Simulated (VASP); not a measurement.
# CaTiO3 (Cmmm) in VASP: single point with PBE+U

Aim: the single point of CaTiO3 with PBE+U.

Everything below comes from runs of VASP 6.6.1. Logs are shortened: lines on timing, memory, paths and dates and some standing lists are left out, and cuts for length are marked.

## (1) Starting point

It takes space group Cmmm (No. 65, orthorhombic). Conventional cell: a = 5.354 Å, b = 5.419 Å, c = 3.814 Å, α = 90.00°, β = 90.00°, γ = 90.00°. Ca (site symmetry mmm) has 12 O at 2.68 to 2.71 Å as nearest neighbours. Around Ti (site symmetry mmm) lie 6 O at 1.90 to 1.91 Å. Around O (site symmetry mmm) lie 2 Ti at 1.91 Å. O (site symmetry 2/m) has 2 Ti at 1.90 Å as nearest neighbours.

## (2) Single point, PBE+U, collinear spin, zero start

File INCAR:

```
SYSTEM = CaTiO3
ALGO     = Fast           ! electronic algorithm
EDIFF    = 1E-6           ! SCF threshold, eV
ENCUT    = 520            ! plane-wave cutoff, eV
GGA      = PE             ! functional
ISIF     = 2              ! what is computed and relaxed
ISMEAR   = -1             ! smearing method
ISPIN    = 2              ! spin polarisation
LASPH    = .TRUE.         ! aspherical terms in the spheres
LCHARG   = .TRUE.         ! write CHGCAR
LDAU     = .TRUE.         ! DFT+U
LDAUJ    = 0 0 0        
LDAUL    = -1 2 -1        ! shell
LDAUPRINT= 1            
LDAUTYPE = 2            
LDAUU    = 0 4.72 0       ! U, eV
LELF     = .TRUE.         ! ELF
LMAXMIX  = 4              ! l up to which the mixer works
LORBIT   = 11             ! projections on sites
LREAL    = .FALSE.        ! projectors in reciprocal space
LVHAR    = .TRUE.       
LWAVE    = .FALSE.        ! write WAVECAR
MAGMOM   = 0 0 0 0 0 0 0 0 0 0 ! initial moments
NBANDS   = 55             ! bands
NELM     = 150            ! most SCF steps
PREC     = Accurate       ! precision mode
SIGMA    = 0.1            ! smearing width, eV
```

File KPOINTS:

```
k-points
0
G
  5 5 3
  0 0 0
```

File POSCAR:

```
CaTiO3
1.0
    2.6772046000      2.7095209100      0.0000000000
    2.6772046000     -2.7095209100      0.0000000000
    0.0000000000      0.0000000000     -7.6286697700
Ca Ti O
2 2 6
Direct
    0.5000000000      0.5000000000      0.0000000000
    0.5000000000      0.5000000000      0.5000000000
    0.0000000000      0.0000000000      0.2500000000
    0.0000000000      0.0000000000      0.7500000000
    0.0000000000      0.0000000000      0.0000000000
    0.0000000000      0.0000000000      0.5000000000
    0.5000000000      0.0000000000      0.2500000000
    0.5000000000      0.0000000000      0.7500000000
    0.0000000000      0.5000000000      0.2500000000
    0.0000000000      0.5000000000      0.7500000000
```

Potentials or basis: VASP PAW PBE potentials, release 64 (Ca_sv, Ti_sv, O).

On the command line:

```
> cat potpaw_PBE.64/Ca_sv/POTCAR potpaw_PBE.64/Ti_sv/POTCAR potpaw_PBE.64/O/POTCAR > POTCAR
> mpirun -np 1 vasp_std > vasp.out
```

OUTCAR:

```text
SYSTEM = CaTiO3
   EDIFF = 1E-6
   ENCUT = 520
   GGA = PE
   ISIF = 2
   ISMEAR = -1
   ISPIN = 2
   LASPH = .TRUE.
   LORBIT = 11
   LREAL = .FALSE.
   NELM = 150
   PREC = Accurate

 ion  position               nearest neighbor table
   1  0.500  0.500  0.000-
   2  0.500  0.500  0.500-
   3  0.000  0.000  0.250-   7 1.90   9 1.90   9 1.90   7 1.90   5 1.91   6 1.91
   4  0.000  0.000  0.750-   8 1.90  10 1.90  10 1.90   8 1.90   5 1.91   6 1.91
   5  0.000  0.000  0.000-   3 1.91   4 1.91
   6  0.000  0.000  0.500-   3 1.91   4 1.91
   7  0.500  0.000  0.250-   3 1.90   3 1.90
   8  0.500  0.000  0.750-   4 1.90   4 1.90
   9  0.000  0.500  0.250-   3 1.90   3 1.90
  10  0.000  0.500  0.750-   4 1.90   4 1.90
[... 8 lines left out ...]
 A1 = (   2.6772046000,   2.7095209100,   0.0000000000)
 A2 = (   2.6772046000,  -2.7095209100,   0.0000000000)
 A3 = (   0.0000000000,   0.0000000000,  -7.6286697700)

Analysis of symmetry for initial positions (statically):
=====================================================================
 Subroutine PRICEL returns following result:

  LATTYP: Found a base centered orthorhombic cell.
 ALAT       =     5.3544092000
 B/A-ratio  =     1.0120709153
 C/A-ratio  =     0.7123726900
[... 12 lines left out ...]
 Subroutine GETGRP returns: Found  8 space group operations
 (whereof  8 operations were pure point group operations)
 out of a pool of  8 trial point group operations.

The static configuration has the point symmetry D_2h.

Analysis of symmetry for dynamics (positions and initial velocities):
=====================================================================
 Subroutine PRICEL returns following result:

  LATTYP: Found a base centered orthorhombic cell.
 ALAT       =     5.3544092000
 B/A-ratio  =     1.0120709153
 C/A-ratio  =     0.7123726900
[... 12 lines left out ...]
 Subroutine GETGRP returns: Found  8 space group operations
 (whereof  8 operations were pure point group operations)
 out of a pool of  8 trial point group operations.

The dynamic configuration has the point symmetry D_2h.

Analysis of structural, dynamic, and magnetic symmetry:
=====================================================================
 Subroutine PRICEL returns following result:

  LATTYP: Found a base centered orthorhombic cell.
 ALAT       =     5.3544092000
 B/A-ratio  =     1.0120709153
 C/A-ratio  =     0.7123726900
[... 12 lines left out ...]
 Subroutine GETGRP returns: Found  8 space group operations
 (whereof  8 operations were pure point group operations)
 out of a pool of  8 trial point group operations.

The overall configuration has the point symmetry D_2h.

 Subroutine INISYM returns: Found  8 space group operations
 (whereof  8 operations are pure point group operations),
 and found     2 'primitive' translations

----------------------------------------------------------------------------------------

                                     Primitive cell

  volume of cell :      55.3379

  direct lattice vectors                    reciprocal lattice vectors
     2.677204600  2.709520910  0.000000000     0.186761968  0.184534468  0.000000000
     2.677204600 -2.709520910  0.000000000     0.186761968 -0.184534468  0.000000000
     0.000000000  0.000000000 -3.814334885     0.000000000  0.000000000 -0.262168905

  length of vectors
     3.809058681  3.809058681  3.814334885     0.262550952  0.262550952  0.262168905

  position of ions in fractional coordinates (direct lattice)
     0.500000000  0.500000000  0.000000000
     0.000000000  0.000000000  0.500000000
     0.000000000  0.000000000  0.000000000
     0.500000000  0.000000000  0.500000000
     0.000000000  0.500000000  0.500000000

  ion indices of the primitive-cell ions
   primitive index   ion index
                 1           1
                 2           3
                 3           5
                 4           7
[... 142 lines left out ...]

atom =   4  type =  2  l = 2

 onsite density matrix

spin component  1

  0.2736  0.0000 -0.0000 -0.0000  0.0000
  0.0000  0.1022 -0.0000  0.0000  0.0000
 -0.0000 -0.0000  0.2727  0.0000  0.0011
 -0.0000  0.0000  0.0000  0.1024 -0.0000
  0.0000  0.0000  0.0011 -0.0000  0.1027

spin component  2

  0.2736 -0.0000 -0.0000 -0.0000  0.0000
 -0.0000  0.1022 -0.0000  0.0000  0.0000
 -0.0000 -0.0000  0.2727  0.0000  0.0011
 -0.0000  0.0000  0.0000  0.1024 -0.0000
  0.0000  0.0000  0.0011 -0.0000  0.1027

 occupancies and eigenvectors

  o =  0.1022  v =  0.0000  0.0000  0.0000  0.0000  0.0000  0.0000  1.0000  0.0000 -0.0000  0.0000      0.0000  0.0000  0.0000  0.0000  0.0000  0.0000  0.0000  0.0000  0.0000  0.0000
  o =  0.1022  v =  0.0000 -1.0000  0.0000  0.0000  0.0000  0.0000  0.0000  0.0000  0.0000  0.0000      0.0000  0.0000  0.0000  0.0000  0.0000  0.0000  0.0000  0.0000  0.0000  0.0000
  o =  0.1024  v =  0.0000  0.0000  0.0000  0.0000  0.0000  0.0000 -0.0000  0.0000 -1.0000  0.0000      0.0000  0.0000  0.0000  0.0000  0.0000  0.0000  0.0000  0.0000  0.0000  0.0000
  o =  0.1024  v =  0.0000 -0.0000 -0.0000 -1.0000 -0.0000  0.0000  0.0000  0.0000  0.0000  0.0000      0.0000  0.0000  0.0000  0.0000  0.0000  0.0000  0.0000  0.0000  0.0000  0.0000
  o =  0.1027  v =  0.0000  0.0000  0.0000  0.0000  0.0000  0.0000 -0.0000 -0.0067  0.0000  1.0000      0.0000  0.0000  0.0000  0.0000  0.0000  0.0000  0.0000  0.0000  0.0000  0.0000
  o =  0.1027  v =  0.0000  0.0000 -0.0067 -0.0000  1.0000  0.0000  0.0000  0.0000  0.0000  0.0000      0.0000  0.0000  0.0000  0.0000  0.0000  0.0000  0.0000  0.0000  0.0000  0.0000
  o =  0.2727  v =  0.0000  0.0000  0.0000  0.0000  0.0000  0.0000 -0.0000  1.0000  0.0000  0.0067      0.0000  0.0000  0.0000  0.0000  0.0000  0.0000  0.0000  0.0000  0.0000  0.0000
  o =  0.2727  v =  0.0000 -0.0000 -1.0000 -0.0000 -0.0067  0.0000  0.0000  0.0000  0.0000  0.0000      0.0000  0.0000  0.0000  0.0000  0.0000  0.0000  0.0000  0.0000  0.0000  0.0000
  o =  0.2736  v =  0.0000  0.0000  0.0000  0.0000  0.0000  1.0000  0.0000  0.0000  0.0000  0.0000      0.0000  0.0000  0.0000  0.0000  0.0000  0.0000  0.0000  0.0000  0.0000  0.0000
  o =  0.2736  v =  1.0000  0.0000  0.0000  0.0000  0.0000  0.0000  0.0000  0.0000  0.0000  0.0000      0.0000  0.0000  0.0000  0.0000  0.0000  0.0000  0.0000  0.0000  0.0000  0.0000

 number of electron      80.0000006 magnetization      -0.0000000

 Free energy of the ion-electron system (eV)
  ---------------------------------------------------
  ext. energy  EPLUGINS =         0.00000000
  ---------------------------------------------------
  free energy    TOTEN  =       -73.32606004 eV

  energy without entropy =      -73.32605888  energy(sigma->0) =      -73.32605946

 E-fermi :   6.2707     XC(G=0): -11.3752

 val. band max:        4.8796887757   @ k =   0.4000   0.4000   0.0000
 cond. band min:       7.5479737469   @ k =   0.0000   0.0000   0.0000
 fundamental gap:      2.6682849711
 Fermi energy:         6.2707049289

 spin component 1

 k-point     1 :       0.0000    0.0000    0.0000
  band No.  band energies     occupation
      1     -52.4266      1.00000
      2     -52.4245      1.00000
      3     -34.2334      1.00000
      4     -34.2262      1.00000
      5     -28.7455      1.00000
      6     -28.6678      1.00000
[... 979 lines left out ...]
     51      11.7803      0.00000
     52      11.8078      0.00000
 Fermi energy:         6.2707049289

 spin component 2

 k-point     1 :       0.0000    0.0000    0.0000
  band No.  band energies     occupation
      1     -52.4266      1.00000
      2     -52.4245      1.00000
      3     -34.2334      1.00000
      4     -34.2262      1.00000
      5     -28.7455      1.00000
      6     -28.6677      1.00000
[... 979 lines left out ...]
     51      11.8044      0.00000
     52      11.9398      0.00000
 [bands above 52 left out]

------------------------ aborting loop because EDIFF is reached ----------------------------------------

  FORCE on cell =-STRESS in cart. coord.  units (eV):
  Direction    XX          YY          ZZ          XY          YZ          ZX
  --------------------------------------------------------------------------------------
  -------------------------------------------------------------------------------------
  Total       12.7694112     11.0639578     11.5747817      0.0000000      0.0000000      0.0000000
  in kB      184.8538817    160.1652191    167.5600617      0.0000000      0.0000000      0.0000000
  external PRESSURE =     170.8597209 kB  Pullay stress =       0.0000000 kB

 VOLUME and BASIS-vectors are now :
 -----------------------------------------------------------------------------
  energy-cutoff  :      520.00
  volume of cell :      110.68
      direct lattice vectors                 reciprocal lattice vectors
     2.677204600  2.709520910  0.000000000     0.186761968  0.184534468  0.000000000
     2.677204600 -2.709520910  0.000000000     0.186761968 -0.184534468  0.000000000
     0.000000000  0.000000000 -7.628669770     0.000000000  0.000000000 -0.131084452

 POSITION                                       TOTAL-FORCE (eV/Angst)
 -----------------------------------------------------------------------------------
      2.67720      0.00000      0.00000        -0.000000     -0.000000      0.000000
      2.67720      0.00000     -3.81433        -0.000000      0.000000      0.000000
      0.00000      0.00000     -1.90717         0.000000     -0.000000      0.000000
      0.00000      0.00000     -5.72150         0.000000     -0.000000      0.000000
      0.00000      0.00000      0.00000        -0.000000     -0.000000      0.000000
      0.00000      0.00000     -3.81433         0.000000      0.000000      0.000000
      1.33860      1.35476     -1.90717        -0.000000      0.000000      0.000000
      1.33860      1.35476     -5.72150        -0.000000      0.000000     -0.000000
      1.33860     -1.35476     -1.90717        -0.000000     -0.000000      0.000000
      1.33860     -1.35476     -5.72150        -0.000000      0.000000      0.000000
 -----------------------------------------------------------------------------------
    total drift:                                0.000000     -0.000000     -0.000000

  FREE ENERGIE OF THE ION-ELECTRON SYSTEM (eV)
  ---------------------------------------------------
  free  energy   TOTEN  =       -73.3260600380 eV

  energy  without entropy=      -73.3260588831  energy(sigma->0) =      -73.32605946

 total charge

# of ion       s       p       d       tot
------------------------------------------
    1        2.015   5.850   0.208   8.073
    2        2.015   5.850   0.208   8.073
    3        2.265   6.397   1.675  10.337
    4        2.265   6.397   1.675  10.337
    5        1.567   3.538   0.000   5.105
    6        1.567   3.538   0.000   5.105
    7        1.567   3.540   0.000   5.107
    8        1.567   3.540   0.000   5.107
    9        1.567   3.540   0.000   5.107
   10        1.567   3.540   0.000   5.107
--------------------------------------------------
tot         17.964  45.730   3.766  67.459

 magnetization (x)

# of ion       s       p       d       tot
------------------------------------------
    1        0.000  -0.000   0.000   0.000
    2        0.000  -0.000   0.000   0.000
    3       -0.000   0.000   0.000   0.000
    4       -0.000   0.000   0.000   0.000
    5        0.000   0.000   0.000   0.000
    6        0.000   0.000   0.000   0.000
    7       -0.000  -0.000   0.000  -0.000
    8       -0.000  -0.000   0.000  -0.000
    9       -0.000  -0.000   0.000  -0.000
   10       -0.000  -0.000   0.000  -0.000
--------------------------------------------------
tot         -0.000  -0.000   0.000  -0.000
```

It took 23 min on 1 thread of Intel Xeon Platinum 8488C (Sapphire Rapids), shared host; peak memory 0.35 GiB.

Results:

| Quantity | Value |
| --- | --- |
| Free energy | -73.3261 eV |
| Pressure | 17.1 GPa |
| Band gap on the k mesh | 2.67 eV |
| Net moment | 0.00 μB per cell |
| Valence electrons inside the program's atomic spheres | Ca 8.07; Ti 10.34; O 5.11 |

Stress tensor (GPa, compression positive):
```
18.49  0.00  0.00
 0.00 16.02  0.00
 0.00  0.00 16.76
```

Eigenvalues of the final occupation matrices:
```csv
site,spin,trace,eigenvalues
site 3 d,1,0.85,0.10 0.10 0.10 0.27 0.27
site 3 d,2,0.85,0.10 0.10 0.10 0.27 0.27
site 4 d,1,0.85,0.10 0.10 0.10 0.27 0.27
site 4 d,2,0.85,0.10 0.10 0.10 0.27 0.27
```

Caveat: an odd mesh through Γ misses points on the zone boundary, where band edges often lie. The state reached can hang on the start; a lower one may exist.
